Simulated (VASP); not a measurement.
# P2O5 (R3c) in VASP: electric field gradients with PBE

Aim: the electric field gradients of P2O5 with PBE.

Everything below comes from runs of VASP 6.6.1. Logs are shortened: lines on timing, memory, paths and dates and some standing lists are left out, and cuts for length are marked.

### Step 1. Starting point

Symmetry: R3c, No. 161, trigonal system. Conventional cell: a = 10.226 Å, b = 10.226 Å, c = 13.424 Å, α = 90.00°, β = 90.00°, γ = 120.00°. Around P (site symmetry 1) lie 4 O at 1.43 to 1.60 Å. P (site symmetry 3) is surrounded by 4 O at 1.43 to 1.60 Å. Around O (site symmetry 1) lie 2 P at 1.60 Å. O (site symmetry 1) is surrounded by 2 P at 1.60 Å. O (site symmetry 3) has 1 P at 1.43 Å as nearest neighbours. Around O (site symmetry 1) lie 1 P at 1.43 Å.

The cell comes from a database or a generator and needn't be the stable form of this composition.

### Step 2. Electric field gradients, PBE

Contents of INCAR:

```
  ALGO = Fast
  EDIFF = 1E-8
  ENCUT = 520
  GGA = PE
  ISIF = 2
  ISMEAR = -1
  LASPH = T
  LCHARG = F
  LEFG = T
  LREAL = Auto
  LWAVE = F
  NBANDS = 100
  NELM = 100
  PREC = Accurate
  SIGMA = 0.02
```

Contents of KPOINTS:

```
k-points
0
Gamma
  4 4 4
```

Contents of POSCAR:

```
P2O5
1.0
    5.1128160336      2.9518857133      4.4747758107
   -5.1128160336      2.9518857133      4.4747758107
    0.0000000000     -5.9037714266      4.4747758107
P O
8 20
Direct
    0.8115894300      0.1268718000      0.9439869700
    0.4439869700      0.6268718000      0.3115894300
    0.6316456700      0.6316456700      0.6316456700
    0.6268718000      0.3115894300      0.4439869700
    0.1316456700      0.1316456700      0.1316456700
    0.1268718000      0.9439869700      0.8115894300
    0.9439869700      0.8115894300      0.1268718000
    0.3115894300      0.4439869700      0.6268718000
    0.5623745600      0.7270413500      0.4479431300
    0.5603803300      0.4431764500      0.2808970700
    0.0603803300      0.7808970700      0.9431764500
    0.9479431300      0.2270413500      0.0623745600
    0.7384276700      0.7384276700      0.7384276700
    0.6512361100      0.2300653300      0.8945651300
    0.2270413500      0.0623745600      0.9479431300
    0.2300653300      0.8945651300      0.6512361100
    0.4431764500      0.2808970700      0.5603803300
    0.7270413500      0.4479431300      0.5623745600
    0.8945651300      0.6512361100      0.2300653300
    0.2808970700      0.5603803300      0.4431764500
    0.3945651300      0.7300653300      0.1512361100
    0.2384276700      0.2384276700      0.2384276700
    0.0623745600      0.9479431300      0.2270413500
    0.9431764500      0.0603803300      0.7808970700
    0.1512361100      0.3945651300      0.7300653300
    0.7300653300      0.1512361100      0.3945651300
    0.7808970700      0.9431764500      0.0603803300
    0.4479431300      0.5623745600      0.7270413500
```

Potentials or basis: VASP PAW PBE potentials, release 64 (P, O).

The run is started by

```
> cat potpaw_PBE.64/P/POTCAR potpaw_PBE.64/O/POTCAR > POTCAR
> mpirun -np 1 vasp_std > vasp.out
```

OUTCAR:

```text
EDIFF = 1E-8
   ENCUT = 520
   GGA = PE
   ISIF = 2
   ISMEAR = -1
   LASPH = T
   LREAL = Auto
   NELM = 100
   PREC = Accurate

 ion  position               nearest neighbor table
   1  0.812  0.127  0.944-  14 1.43  27 1.60  24 1.60  12 1.60   7 2.80   6 2.80   5 2.81
   2  0.444  0.627  0.312-  21 1.43  10 1.60  20 1.60   9 1.60   8 2.80   4 2.80   3 2.81
   3  0.632  0.632  0.632-  13 1.43  28 1.60   9 1.60  18 1.60   8 2.81   2 2.81   4 2.81
   4  0.627  0.312  0.444-  26 1.43  17 1.60  10 1.60  18 1.60   8 2.80   2 2.80   3 2.81
   5  0.132  0.132  0.132-  22 1.43  23 1.60  15 1.60  12 1.60   7 2.81   6 2.81   1 2.81
   6  0.127  0.944  0.812-  16 1.43  24 1.60  11 1.60  15 1.60   7 2.80   1 2.80   5 2.81
   7  0.944  0.812  0.127-  19 1.43  11 1.60  27 1.60  23 1.60   6 2.80   1 2.80   5 2.81
   8  0.312  0.444  0.627-  25 1.43  20 1.60  17 1.60  28 1.60   2 2.80   4 2.80   3 2.81
   9  0.562  0.727  0.448-   3 1.60   2 1.60
  10  0.560  0.443  0.281-   2 1.60   4 1.60
  11  0.060  0.781  0.943-   7 1.60   6 1.60
  12  0.948  0.227  0.062-   5 1.60   1 1.60
  13  0.738  0.738  0.738-   3 1.43
  14  0.651  0.230  0.895-   1 1.43
  15  0.227  0.062  0.948-   5 1.60   6 1.60
  16  0.230  0.895  0.651-   6 1.43
  17  0.443  0.281  0.560-   4 1.60   8 1.60
  18  0.727  0.448  0.562-   3 1.60   4 1.60
  19  0.895  0.651  0.230-   7 1.43
  20  0.281  0.560  0.443-   8 1.60   2 1.60
  21  0.395  0.730  0.151-   2 1.43
  22  0.238  0.238  0.238-   5 1.43
  23  0.062  0.948  0.227-   5 1.60   7 1.60
  24  0.943  0.060  0.781-   6 1.60   1 1.60
  25  0.151  0.395  0.730-   8 1.43
  26  0.730  0.151  0.395-   4 1.43
  27  0.781  0.943  0.060-   1 1.60   7 1.60
  28  0.448  0.562  0.727-   3 1.60   8 1.60

  LATTYP: Found a trigonal (rhomboedric) cell.
 ALAT       =     7.4079778357
 COS(alpha) =     0.0473113745

  Lattice vectors:

 A1 = (   5.1128160336,   2.9518857133,   4.4747758107)
 A2 = (  -5.1128160336,   2.9518857133,   4.4747758107)
 A3 = (   0.0000000000,  -5.9037714266,   4.4747758107)

Analysis of symmetry for initial positions (statically):
=====================================================================
 Subroutine PRICEL returns:
 Original cell was already a primitive cell.

 Routine SETGRP: Setting up the symmetry group for a
 trigonal (rhombohedral) supercell.
[... 1454 lines left out ...]

  FORCE on cell =-STRESS in cart. coord.  units (eV):
  Direction    XX          YY          ZZ          XY          YZ          ZX
  --------------------------------------------------------------------------------------
  -------------------------------------------------------------------------------------
  Total       14.7923926     14.7923926     14.6762108      0.0000000      0.0000000     -0.0000000
  in kB       58.4879997     58.4879997     58.0286256      0.0000000      0.0000000     -0.0000000
  external PRESSURE =      58.3348750 kB  Pullay stress =       0.0000000 kB

 VOLUME and BASIS-vectors are now :
 -----------------------------------------------------------------------------
  energy-cutoff  :      520.00
  volume of cell :      405.21
      direct lattice vectors                 reciprocal lattice vectors
     5.112816034  2.951885713  4.474775811     0.097793466  0.056461084  0.074491628
    -5.112816034  2.951885713  4.474775811    -0.097793466  0.056461084  0.074491628
     0.000000000 -5.903771427  4.474775811     0.000000000 -0.112922168  0.074491628

 POSITION                                       TOTAL-FORCE (eV/Angst)
 -----------------------------------------------------------------------------------
      3.50084     -2.80285      8.42353         0.302215     -0.035434      0.114431
     -0.93506      1.32150      6.18615         0.181794     -0.244009      0.114431
      0.00000      0.00000      8.47942        -0.000000      0.000000     -0.350917
      1.61198      0.14903      6.18615        -0.302215     -0.035434      0.114431
      0.00000      0.00000      1.76725        -0.000000      0.000000     -0.350917
     -4.17776     -1.63039      8.42353        -0.181794     -0.244009      0.114431
[... 20 lines left out ...]
     -0.82970      4.73280      7.98503        -0.311982     -0.434255     -0.378590
     -0.58507     -1.30994      7.77429        -0.195838     -0.483805      0.382761
 -----------------------------------------------------------------------------------
    total drift:                               -0.000000     -0.000001     -0.010145

  FREE ENERGIE OF THE ION-ELECTRON SYSTEM (eV)
  ---------------------------------------------------
  free  energy   TOTEN  =      -196.0060490749 eV

  energy  without entropy=     -196.0060490749  energy(sigma->0) =     -196.00604907

 Electric field gradients (V/A^2)
---------------------------------------------------------------------
 ion       V_xx      V_yy      V_zz      V_xy      V_xz      V_yz
---------------------------------------------------------------------
   1     -79.594    46.848    32.746    12.297   -45.229     3.878
   2       4.588   -37.334    32.746    60.899   -25.973    37.231
   3      48.508    48.508   -97.016    -0.000     0.000     0.000
   4     -79.594    46.848    32.746   -12.297    45.229     3.878
   5      48.508    48.508   -97.016    -0.000    -0.000     0.000
   6       4.588   -37.334    32.746   -60.899    25.973    37.231
[... 20 lines left out ...]
  27      67.057    10.042   -77.100   -81.620    21.201    31.711
  28     -81.366     5.578    75.789    48.272    30.828    62.077
---------------------------------------------------------------------

 Electric field gradients after diagonalization (V/A^2)
 (convention: |V_zz| > |V_xx| > |V_yy|)
----------------------------------------------------------------------
 ion       V_xx      V_yy      V_zz     asymmetry (V_yy - V_xx)/ V_zz
----------------------------------------------------------------------
   1      48.899    47.798   -96.697       0.011
   2      48.899    47.798   -96.697       0.011
   3      48.508    48.508   -97.016       0.000
   4      48.899    47.798   -96.697       0.011
   5      48.508    48.508   -97.016       0.000
   6      48.899    47.798   -96.697       0.011
[... 20 lines left out ...]
  27    -103.335   -21.676   125.011       0.653
  28    -102.916   -21.946   124.862       0.648
----------------------------------------------------------------------

           NMR quadrupolar parameters

 Cq : quadrupolar parameter    Cq=e*Q*V_zz/h
 eta: asymmetry parameters     (V_yy - V_xx)/ V_zz
 Q  : nuclear electric quadrupole moment in mb (millibarn)
----------------------------------------------------------------------
 ion       Cq(MHz)       eta       Q (mb)
----------------------------------------------------------------------
   1      -0.234       0.011       1.000
   2      -0.234       0.011       1.000
   3      -0.235       0.000       1.000
   4      -0.234       0.011       1.000
   5      -0.235       0.000       1.000
   6      -0.234       0.011       1.000
[... 20 lines left out ...]
  27       0.302       0.653       1.000
  28       0.302       0.648       1.000
----------------------------------------------------------------------
```

Run time: 10 min. Hardware: 1 thread of AMD EPYC 9R45 (Zen 5), shared host; peak memory 0.57 GiB.

What came out:

```yaml
Free_energy: -196.0060 eV
Pressure: 5.8 GPa
Largest_force: 0.999 eV/Å
Band_gap_on_the_k_mesh: 5.88 eV, indirect (least direct gap 5.89 eV)
```

Forces in eV/Å, atoms in the order of the input:
```
P    0.302 -0.035  0.114
P    0.182 -0.244  0.114
P    0.000  0.000 -0.351
P   -0.302 -0.035  0.114
P    0.000  0.000 -0.351
P   -0.182 -0.244  0.114
P   -0.120  0.279  0.114
P    0.120  0.279  0.114
O   -0.321  0.412  0.383
O    0.220  0.487 -0.379
O    0.532 -0.053 -0.379
O   -0.517  0.072  0.383
O    0.000  0.000  0.973
O   -0.944  0.034 -0.326
O    0.321  0.412  0.383
O    0.501  0.800 -0.326
O    0.312 -0.434 -0.379
O    0.517  0.072  0.383
O    0.442 -0.834 -0.326
O   -0.532 -0.053 -0.379
O   -0.501  0.800 -0.326
O    0.000  0.000  0.973
O    0.196 -0.484  0.383
O   -0.220  0.487 -0.379
O   -0.442 -0.834 -0.326
O    0.944  0.034 -0.326
O   -0.312 -0.434 -0.379
O   -0.196 -0.484  0.383
```

Levels at points of the mesh, in eV from the valence-band top:
```
           k point  band 78  band 79  band 80  band 81  band 82  band 83
(0.00, 0.00, 0.00)    -0.05    -0.01    -0.01     5.88     7.18     8.00
(0.50, 0.00, 0.00)    -0.09    -0.02    -0.02     6.60     6.60     8.19
(0.50, 0.50, 0.00)    -0.05    -0.03    -0.02     6.74     6.75     8.12
(0.50, 0.50, 0.50)    -0.03    -0.03    -0.03     6.80     6.80     8.17
```

Electric field gradients, principal values (V/Å²):
```csv
atom,Vxx,Vyy,Vzz
1 P,47.798,48.899,-96.697
2 P,47.798,48.899,-96.697
3 P,48.508,48.508,-97.016
4 P,47.798,48.899,-96.697
5 P,48.508,48.508,-97.016
6 P,47.798,48.899,-96.697
7 P,47.798,48.899,-96.697
8 P,47.798,48.899,-96.697
9 O,-21.946,-102.916,124.862
10 O,-21.676,-103.335,125.011
11 O,-21.676,-103.335,125.011
12 O,-21.946,-102.916,124.862
13 O,-33.980,-33.980,67.961
14 O,-32.987,-35.149,68.137
15 O,-21.946,-102.916,124.862
16 O,-32.987,-35.149,68.137
17 O,-21.676,-103.335,125.011
18 O,-21.946,-102.916,124.862
19 O,-32.987,-35.149,68.137
20 O,-21.676,-103.335,125.011
21 O,-32.987,-35.149,68.137
22 O,-33.980,-33.980,67.961
23 O,-21.946,-102.916,124.862
24 O,-21.676,-103.335,125.011
25 O,-32.987,-35.149,68.137
26 O,-32.987,-35.149,68.137
27 O,-21.676,-103.335,125.011
28 O,-21.946,-102.916,124.862
```
